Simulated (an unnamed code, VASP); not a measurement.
**Cross-check of ZnSiAs2 between VASP and the unnamed code**

One calculation is typed for both programs; each brings its own data sets. How far apart do they land? The cell is taken from a series of runs on this material, whose earlier steps may have relaxed, scaled, displaced or heated it; both programs get it as it stands.

Program: the unnamed code. Level of theory: plane waves, with VASP 6.6.1 beside it; LDA. Results are calculated unless marked as measured.

### 1. The structure

It takes space group I-42d (No. 122, tetragonal). The conventional cell has a = 5.586 Å, b = 5.586 Å, c = 10.914 Å, α = 90.00°, β = 90.00°, γ = 90.00°. Zn has 4 As at 2.44 Å nearest. Nearest to Si lie 4 As at 2.37 Å. Nearest to As lie 2 Si at 2.37 Å and 2 Zn at 2.44 Å. Farther neighbours are not listed.

### 2. VASP: dielectric response, LDA

The response to a field tests empty states and converges slowly with the mesh.

Lines of VASP's logs that name or quote its potential files are left out.

Input file INCAR:

```
SYSTEM = ZnSiAs2
PREC = Accurate
ENCUT = 400
EDIFF = 1E-08
NELM = 120
ISMEAR = 0
SIGMA = 0.01
LREAL = .FALSE.
ALGO = Normal
GGA = CA
NBANDS = 34
LORBIT = 11
LWAVE = .FALSE.
LCHARG = .FALSE.
ISIF = 2
LEPSILON = .TRUE.
LASPH = .TRUE.
GGA_COMPAT = .FALSE.
EFERMI = MIDGAP
KPAR = 2
```

Input file POSCAR:

```
ZnSiAs2
1.0
   -2.7929239034      2.7929239034      5.4571525396
    2.7929239034     -2.7929239034      5.4571525396
    2.7929239034      2.7929239034     -5.4571525396
Zn Si As
2 2 4
Direct
    0.0000000000      0.0000000000      0.0000000000
    0.7500000000      0.2500000000      0.5000000000
    0.5000000000      0.5000000000      0.0000000000
    0.2500000000      0.7500000000      0.5000000000
    0.8750000000      0.8643467235      0.4893467235
    0.1356532765      0.6250000000      0.0106532765
    0.6143467235      0.1250000000      0.9893467235
    0.3750000000      0.3856532765      0.5106532765
```

Input file KPOINTS:

```
Automatic mesh
0
Gamma
6 6 6
0 0 0
```

PAW data sets: Zn, Si and As (LDA family, release 64).

Run with:

```
$ mpirun -np 2 vasp_std
```

Numbers of over 12 decimals in the logs are rounded to 6 here.

Log:

```text
[banner, memory and clock lines left out]
running    2 mpi-ranks, on    1 nodes
 distrk:  each k-point on    1 cores,    2 groups
 distr:  one band on    1 cores,    1 groups

 POSCAR found type information on POSCAR ZnSiAs
 POSCAR found :  3 types and       8 ions
 LDA part: xc-table for (Slater(with rela. corr.)+CA(PZ))
 , standard interpolation
 POSCAR, INCAR and KPOINTS ok, starting setup
 FFT: planning ... GRIDC
 FFT: planning ... GRID_SOFT
 FFT: planning ... GRID
 WAVECAR not read
 entering main loop
       N       E                     dE             d eps       ncg     rms          rms(c)
DAV:   1     0.278601560129E+03    0.27860E+03   -0.19265E+04  2040   0.126E+03
DAV:   2    -0.115147696825E+02   -0.29012E+03   -0.27958E+03  2212   0.291E+02
DAV:   3    -0.390163866471E+02   -0.27502E+02   -0.27194E+02  2488   0.962E+01
DAV:   4    -0.397120730804E+02   -0.69569E+00   -0.69315E+00  2438   0.153E+01
DAV:   5    -0.397224778621E+02   -0.10405E-01   -0.10395E-01  2504   0.185E+00    0.872E+00
DAV:   6    -0.387961051049E+02    0.92637E+00   -0.24759E+00  2668   0.360E+01    0.596E+00
DAV:   7    -0.386724667815E+02    0.12364E+00   -0.13636E+00  2204   0.747E+00    0.216E+00
DAV:   8    -0.386535879569E+02    0.18879E-01   -0.31370E-02  2572   0.101E+00    0.587E-01
DAV:   9    -0.386502572490E+02    0.33307E-02   -0.88861E-03  2948   0.880E-01    0.129E-01
DAV:  10    -0.386501614893E+02    0.95760E-04   -0.11730E-03  2726   0.397E-01    0.664E-02
DAV:  11    -0.386501766461E+02   -0.15157E-04   -0.17229E-04  2448   0.103E-01    0.322E-02
DAV:  12    -0.386501809507E+02   -0.43046E-05   -0.13658E-05  2376   0.476E-02    0.677E-03
DAV:  13    -0.386501805424E+02    0.40830E-06   -0.26462E-06  2454   0.124E-02    0.297E-03
DAV:  14    -0.386501803461E+02    0.19633E-06   -0.68627E-07  2860   0.631E-03    0.502E-04
DAV:  15    -0.386501803604E+02   -0.14285E-07   -0.14396E-07  2338   0.202E-03    0.289E-04
DAV:  16    -0.386501803601E+02    0.21191E-09   -0.69847E-09  1168   0.843E-04
   1 F= -.38650180E+02 E0= -.38650180E+02  d E =0.000000E+00
 Linear response reoptimize wavefunctions to high precision
DAV:   1    -0.386501803605E+02   -0.38563E-09   -0.21157E-09  1164   0.425E-04
DAV:   2    -0.386501803605E+02    0.39108E-10   -0.25570E-10  1144   0.880E-05
 Linear response G [H, r] |phi>, progress :
  Direction:   1
       N       E                     dE             d eps       ncg     rms
RMM:   1    -0.174981698886E+03   -0.17498E+03    0.71695E+02  4383   0.943E+01
RMM:   2    -0.167983745106E+03    0.69980E+01   -0.51443E+01  3462   0.329E+01
RMM:   3    -0.168577482679E+03   -0.59374E+00   -0.36907E+00  3564   0.788E+00
RMM:   4    -0.168618522393E+03   -0.41040E-01   -0.28161E-01  3655   0.177E+00
RMM:   5    -0.168621935064E+03   -0.34127E-02   -0.48200E-02  3712   0.604E-01
RMM:   6    -0.168622991872E+03   -0.10568E-02   -0.13159E-02  3766   0.226E-01
RMM:   7    -0.168623205237E+03   -0.21337E-03   -0.31752E-03  3811   0.936E-02
RMM:   8    -0.168623267873E+03   -0.62636E-04   -0.78768E-04  3842   0.413E-02
RMM:   9    -0.168623278305E+03   -0.10433E-04   -0.17462E-04  3576   0.159E-02
RMM:  10    -0.168623280140E+03   -0.18342E-05   -0.14621E-04  3445   0.808E-03
RMM:  11    -0.168623282424E+03   -0.22842E-05    0.50567E-05  3268   0.504E-03
RMM:  12    -0.168623283821E+03   -0.13973E-05   -0.10239E-04  3185   0.395E-03
RMM:  13    -0.168623281933E+03    0.18876E-05    0.45105E-05  3141   0.356E-03
RMM:  14    -0.168623283205E+03   -0.12716E-05   -0.12198E-04  3158   0.341E-03
RMM:  15    -0.168623278847E+03    0.43581E-05    0.79445E-05  3169   0.331E-03
RMM:  16    -0.168623278891E+03   -0.43647E-07   -0.81777E-05  3206   0.330E-03
 Linear response G [H, r] |phi>, progress :
  Direction:   2
       N       E                     dE             d eps       ncg     rms
RMM:   1    -0.175642673181E+03   -0.17564E+03    0.72896E+02  4425   0.945E+01
RMM:   2    -0.165235280803E+03    0.10407E+02   -0.52146E+01  3451   0.329E+01
RMM:   3    -0.166019090199E+03   -0.78381E+00   -0.37971E+00  3564   0.780E+00
RMM:   4    -0.166067093829E+03   -0.48004E-01   -0.29361E-01  3654   0.177E+00
RMM:   5    -0.166070891342E+03   -0.37975E-02   -0.57106E-02  3707   0.591E-01
RMM:   6    -0.166072001891E+03   -0.11105E-02   -0.14957E-02  3782   0.222E-01
RMM:   7    -0.166072199801E+03   -0.19791E-03   -0.34954E-03  3837   0.932E-02
RMM:   8    -0.166072301261E+03   -0.10146E-03   -0.11315E-03  3885   0.408E-02
RMM:   9    -0.166072295250E+03    0.60110E-05   -0.25410E-04  3608   0.166E-02
RMM:  10    -0.166072285166E+03    0.10084E-04   -0.39943E-07  3467   0.841E-03
RMM:  11    -0.166072280834E+03    0.43322E-05    0.14920E-05  3314   0.549E-03
RMM:  12    -0.166072278881E+03    0.19536E-05   -0.14335E-04  3206   0.422E-03
RMM:  13    -0.166072278436E+03    0.44467E-06   -0.14370E-05  3194   0.379E-03
RMM:  14    -0.166072278016E+03    0.41958E-06    0.97393E-05  3176   0.360E-03
[...]
Direction:   1
       N       E                     dE             d eps       ncg     rms          rms(c)
RMM:   1    -0.593738070906E+01   -0.59374E+01   -0.30601E+01  3664   0.594E+00
RMM:   2    -0.642349426171E+01   -0.48611E+00   -0.16958E-01  3521   0.131E+00
RMM:   3    -0.643129854380E+01   -0.78043E-02   -0.12421E-02  3574   0.280E-01
[...]
Linear response to external field (no local field effect), progress :
  Direction:   3
       N       E                     dE             d eps       ncg     rms          rms(c)
RMM:   1    -0.599703272879E+01   -0.59970E+01   -0.31417E+01  3668   0.593E+00
RMM:   2    -0.656193732525E+01   -0.56490E+00   -0.17642E-01  3493   0.130E+00
RMM:   3    -0.657316896944E+01   -0.11232E-01   -0.14462E-02  3545   0.282E-01
RMM:   4    -0.657424397321E+01   -0.10750E-02   -0.31559E-03  3592   0.863E-02
RMM:   5    -0.657434856638E+01   -0.10459E-03   -0.92253E-04  3600   0.361E-02
RMM:   6    -0.657438428793E+01   -0.35722E-04   -0.22381E-04  3696   0.164E-02
RMM:   7    -0.657439872468E+01   -0.14437E-04   -0.92786E-05  3334   0.833E-03
RMM:   8    -0.657440009535E+01   -0.13707E-05    0.73172E-05  2550   0.357E-03
RMM:   9    -0.657440049005E+01   -0.39470E-06   -0.14056E-06  2441   0.197E-03
RMM:  10    -0.657440063327E+01   -0.14322E-06    0.15805E-06  2439   0.106E-03
RMM:  11    -0.657440068356E+01   -0.50290E-07    0.17573E-06  2391   0.655E-04
RMM:  12    -0.657440071686E+01   -0.33292E-07   -0.26238E-06  2314   0.448E-04
RMM:  13    -0.657440074507E+01   -0.28217E-07    0.18253E-06  2237   0.361E-04
RMM:  14    -0.657440073589E+01    0.91802E-08   -0.18161E-06  2188   0.320E-04
RMM:  15    -0.657440072802E+01    0.78729E-08   -0.11008E-07  2169   0.304E-04
RMM:  16    -0.657440073376E+01   -0.57448E-08    0.15367E-06  2148   0.297E-04
RMM:  17    -0.657440073107E+01    0.26917E-08    0.24613E-07  2148   0.295E-04
 change of polarisation eV/A/(eV/A) component  3 :    -1.116    -0.617    13.149
 dielectric tensor                  component  3 :    -1.186    -0.656    14.974
 Linear response to external field, progress :
  Direction:   1
       N       E                     dE             d eps       ncg     rms          rms(c)
RMM:   1    -0.579107881288E+01   -0.57911E+01   -0.29557E+01  8320   0.591E+00
RMM:   2    -0.627780399686E+01   -0.48673E+00   -0.16314E-01  7949   0.129E+00    0.330E+00
RMM:   3    -0.604832765705E+01    0.22948E+00   -0.25605E-01  7966   0.172E+00    0.179E+00
RMM:   4    -0.614768558694E+01   -0.99358E-01   -0.22630E-01  8018   0.161E+00    0.345E-01
RMM:   5    -0.619433438368E+01   -0.46649E-01   -0.14844E-02  8243   0.429E-01    0.910E-02
RMM:   6    -0.620231335319E+01   -0.79790E-02   -0.90708E-04  8354   0.109E-01    0.406E-02
RMM:   7    -0.620527072271E+01   -0.29574E-02   -0.21137E-04  8430   0.446E-02    0.116E-02
RMM:   8    -0.620573987384E+01   -0.46915E-03   -0.40399E-05  8477   0.164E-02    0.300E-03
RMM:   9    -0.620573550936E+01    0.43645E-05   -0.87146E-06  8504   0.523E-03    0.629E-04
RMM:  10    -0.620575073080E+01   -0.15221E-04   -0.12137E-05  8569   0.216E-03    0.401E-04
RMM:  11    -0.620575074099E+01   -0.10194E-07   -0.10769E-08  8334   0.102E-03    0.160E-04
RMM:  12    -0.620574756281E+01    0.31782E-05    0.24214E-06  8076   0.624E-04    0.575E-05
RMM:  13    -0.620574634051E+01    0.12223E-05    0.99433E-07  6733   0.358E-04    0.255E-05
RMM:  14    -0.620574544311E+01    0.89741E-06   -0.84102E-07  6630   0.285E-04    0.419E-06
 change of polarisation eV/A/(eV/A) component  1 :    11.816     0.050    -0.645
 dielectric tensor                  component  1 :    13.557     0.053    -0.686
 Linear response to external field, progress :
  Direction:   2
       N       E                     dE             d eps       ncg     rms          rms(c)
RMM:   1    -0.579107937779E+01   -0.57911E+01   -0.29557E+01  8320   0.591E+00
RMM:   2    -0.627781041614E+01   -0.48673E+00   -0.16311E-01  7951   0.129E+00    0.330E+00
RMM:   3    -0.604842111834E+01    0.22939E+00   -0.25657E-01  7972   0.172E+00    0.179E+00
RMM:   4    -0.614788992959E+01   -0.99469E-01   -0.22824E-01  8018   0.161E+00    0.345E-01
RMM:   5    -0.619436694993E+01   -0.46477E-01   -0.15289E-02  8243   0.429E-01    0.910E-02
RMM:   6    -0.620231485968E+01   -0.79479E-02   -0.98550E-04  8355   0.109E-01    0.406E-02
RMM:   7    -0.620526736555E+01   -0.29525E-02   -0.21370E-04  8427   0.446E-02    0.116E-02
RMM:   8    -0.620573626457E+01   -0.46890E-03   -0.39678E-05  8478   0.164E-02    0.300E-03
RMM:   9    -0.620573156426E+01    0.47003E-05   -0.75728E-06  8505   0.522E-03    0.629E-04
RMM:  10    -0.620574681668E+01   -0.15252E-04   -0.52602E-06  8559   0.215E-03    0.401E-04
RMM:  11    -0.620574711396E+01   -0.29727E-06    0.13789E-06  8275   0.103E-03    0.159E-04
RMM:  12    -0.620574360524E+01    0.35087E-05    0.23355E-06  8086   0.621E-04    0.576E-05
RMM:  13    -0.620574246986E+01    0.11354E-05   -0.14602E-06  6738   0.357E-04    0.251E-05
RMM:  14    -0.620574166740E+01    0.80246E-06   -0.25378E-07  6599   0.283E-04    0.423E-06
 change of polarisation eV/A/(eV/A) component  2 :    -1.074    11.816    -0.023
 dielectric tensor                  component  2 :    -1.141    13.557    -0.024
 Linear response to external field, progress :
  Direction:   3
       N       E                     dE             d eps       ncg     rms          rms(c)
RMM:   1    -0.599701787048E+01   -0.59970E+01   -0.31417E+01  5632   0.593E+00
RMM:   2    -0.656194988052E+01   -0.56493E+00   -0.17653E-01  5400   0.130E+00    0.332E+00
RMM:   3    -0.636765126850E+01    0.19430E+00   -0.20201E-01  5338   0.154E+00    0.184E+00
RMM:   4    -0.650007507467E+01   -0.13242E+00   -0.22811E-01  5330   0.167E+00    0.275E-01
RMM:   5    -0.653760862714E+01   -0.37534E-01   -0.12124E-02  5504   0.414E-01    0.503E-02
RMM:   6    -0.654055498881E+01   -0.29464E-02   -0.86078E-04  5616   0.942E-02    0.291E-02
RMM:   7    -0.654140206096E+01   -0.84707E-03   -0.19900E-04  5643   0.355E-02    0.600E-03
RMM:   8    -0.654199091610E+01   -0.58886E-03   -0.23087E-05  5551   0.128E-02    0.192E-03
RMM:   9    -0.654186934908E+01    0.12157E-03   -0.78352E-06  5636   0.465E-03    0.648E-04
RMM:  10    -0.654185218999E+01    0.17159E-04    0.16762E-05  5519   0.201E-03    0.435E-04
RMM:  11    -0.654183675488E+01    0.15435E-04    0.37320E-07  5668   0.104E-03    0.207E-04
RMM:  12    -0.654184081405E+01   -0.40592E-05   -0.68792E-06  5309   0.566E-04    0.304E-05
RMM:  13    -0.654183919806E+01    0.16160E-05    0.75217E-07  4212   0.308E-04    0.141E-05
RMM:  14    -0.654183992358E+01   -0.72552E-06    0.14524E-06  3419   0.253E-04    0.640E-06
 change of polarisation eV/A/(eV/A) component  3 :    -0.853     0.010    12.446
 dielectric tensor                  component  3 :    -0.907     0.011    14.226
 Born effective charges drift removed
```

Parts of OUTCAR (step 2):

```text
ion  position               nearest neighbor table
   1  0.000  0.000  0.000-   8 2.44   6 2.44   7 2.44   5 2.44
   2  0.750  0.250  0.500-   6 2.44   5 2.44   8 2.44   7 2.44
   3  0.500  0.500  0.000-   8 2.37   6 2.37   7 2.37   5 2.37
   4  0.250  0.750  0.500-   6 2.37   5 2.37   7 2.37   8 2.37
   5  0.875  0.864  0.489-   3 2.37   4 2.37   1 2.44   2 2.44
   6  0.136  0.625  0.011-   4 2.37   3 2.37   1 2.44   2 2.44
   7  0.614  0.125  0.989-   3 2.37   4 2.37   2 2.44   1 2.44
   8  0.375  0.386  0.511-   3 2.37   4 2.37   2 2.44   1 2.44

  LATTYP: Found a body centered tetragonal cell.
 ALAT       =     5.5858478068
 C/A-ratio  =     1.9539209547

 Subroutine GETGRP returns: Found  8 space group operations
 (whereof  4 operations were pure point group operations)

The static configuration has the point symmetry S_4 .
 The point group associated with its full space group is D_2d.

 Found     30 irreducible k-points:

   k-points           NKPTS =     30   k-points in BZ     NKDIM =     30   number of bands    NBANDS=     34

   dimension x,y,z NGX =    48 NGY =   48 NGZ =   48
   dimension x,y,z NGXF=    96 NGYF=   96 NGZF=   96

   ENCUT  =  400.0 eV  29.40 Ry    5.42 a.u.  10.99 10.99 10.99*2*pi/ulx,y,z

   NELECT =      52.0000    total number of electrons

 k-points in reciprocal lattice and weights: Automatic mesh
   0.00000000  0.00000000  0.00000000       0.005
   0.16666667  0.00000000 -0.00000000       0.037
   0.33333333  0.00000000 -0.00000000       0.037
   0.50000000 -0.00000000  0.00000000       0.019
   0.16666667  0.16666667  0.00000000       0.037
   0.33333333  0.16666667  0.00000000       0.074
   0.50000000  0.16666667  0.00000000       0.074
  -0.33333333  0.16666667  0.00000000       0.074
  -0.16666667  0.16666667  0.00000000       0.019
[...]
-0.33333333 -0.33333333  0.33333333       0.009
   0.50000000  0.50000000  0.50000000       0.005

 average (electrostatic) potential at core
       1 -36.4867       2 -36.4867       3 -87.7870       4 -87.7870       5 -53.8013
       6 -53.8013       7 -53.8013       8 -53.8013

  Total       -1.9147730     -1.9147730     -1.8167765      0.0000000     -0.0000000      0.0000000
  in kB      -18.0170462    -18.0170462    -17.0949481      0.0000000     -0.0000000      0.0000000
  external PRESSURE =     -17.7096802 kB  Pullay stress =       0.0000000 kB

  energy-cutoff  :      400.00
  volume of cell :      170.27
      direct lattice vectors                 reciprocal lattice vectors
    -2.792923903  2.792923903  5.457152540     0.000000000  0.179023854  0.091622874
     2.792923903 -2.792923903  5.457152540     0.179023854  0.000000000  0.091622874
     2.792923903  2.792923903 -5.457152540     0.179023854  0.179023854  0.000000000

 POSITION                                       TOTAL-FORCE (eV/Angst)
 -----------------------------------------------------------------------------------
      0.00000      0.00000      0.00000         0.000000     -0.000000      0.000000
      0.00000      2.79292      2.72858         0.000000     -0.000000     -0.000000
      0.00000      0.00000      5.45715        -0.000000     -0.000000     -0.000000
      2.79292      0.00000      2.72858         0.000000     -0.000000      0.000000
      1.33695      1.39646      6.82144         0.067134     -0.000000      0.000000
      1.39646     -1.33695      4.09286         0.000000     -0.067134     -0.000000
      1.39646      4.12988     -1.36429         0.000000      0.067134      0.000000
      1.45597      1.39646      1.36429        -0.067134     -0.000000     -0.000000
 -----------------------------------------------------------------------------------
    total drift:                               -0.000004     -0.000004     -0.000003

 MACROSCOPIC STATIC DIELECTRIC TENSOR (including local field effects in DFT)
 ------------------------------------------------------
          13.557045     0.000000    -0.000000
           0.000000    13.557045     0.000000
           0.000000     0.000000    14.226363
 ------------------------------------------------------

 PIEZOELECTRIC TENSOR (including local field effects)  for field in x, y, z        (C/m^2)
          XX          YY          ZZ          XY          YZ          ZX
  --------------------------------------------------------------------------------
  x     0.00000     0.00000     0.00000     0.00000    -0.59428     0.00000
  y     0.00000     0.00000     0.00000     0.00000     0.00000    -0.59428
  z     0.00000     0.00000     0.00000    -0.67887     0.00000     0.00000

 BORN EFFECTIVE CHARGES (including local field effects) (in |e|, cummulative output)
 ---------------------------------------------------------------------------------
 ion    1
    1     1.83875     0.06901     0.00000
    2    -0.06901     1.83875     0.00000
    3     0.00000     0.00000     1.56725
 ion    2
    1     1.83875    -0.06901     0.00000
    2     0.06901     1.83875     0.00000
    3     0.00000     0.00000     1.56725
 ion    3
    1     1.71750    -0.17855     0.00000
    2     0.17855     1.71750     0.00000
    3     0.00000     0.00000     1.91501
 ion    4
    1     1.71750     0.17855     0.00000
    2    -0.17855     1.71750     0.00000
    3     0.00000     0.00000     1.91501
 ion    5
    1    -1.72006     0.00000     0.00000
    2     0.00000    -1.83618    -0.07084
    3     0.00000     0.02401    -1.74113
 ion    6
    1    -1.83618     0.00000     0.07084
    2     0.00000    -1.72006     0.00000
    3    -0.02401     0.00000    -1.74113
 ion    7
    1    -1.83618     0.00000    -0.07084
    2     0.00000    -1.72006     0.00000
    3     0.02401     0.00000    -1.74113
 ion    8
    1    -1.72006     0.00000     0.00000
    2     0.00000    -1.83618     0.07084
    3     0.00000    -0.02401    -1.74113
```

The dielectric response converges more slowly with the mesh than energies do, so tensor and charges may still move on a finer one.

(Continued in part 2 of 2.)

[Lines on the potential files, build, host, timing and source positions are cut from VASP's logs without a mark.]

[Logs are printed without paths, hosts, clocks, repeated set-up lines and the standing remarks that a program may print on its own settings, such as how far it seeks lower states.]

[Hosts, paths, dates, database ids (printed as entryN), source tags and the programs' standing remarks are cut or masked in the printed files.]

[VASP runs that did not converge can be left out without a line of their own.]
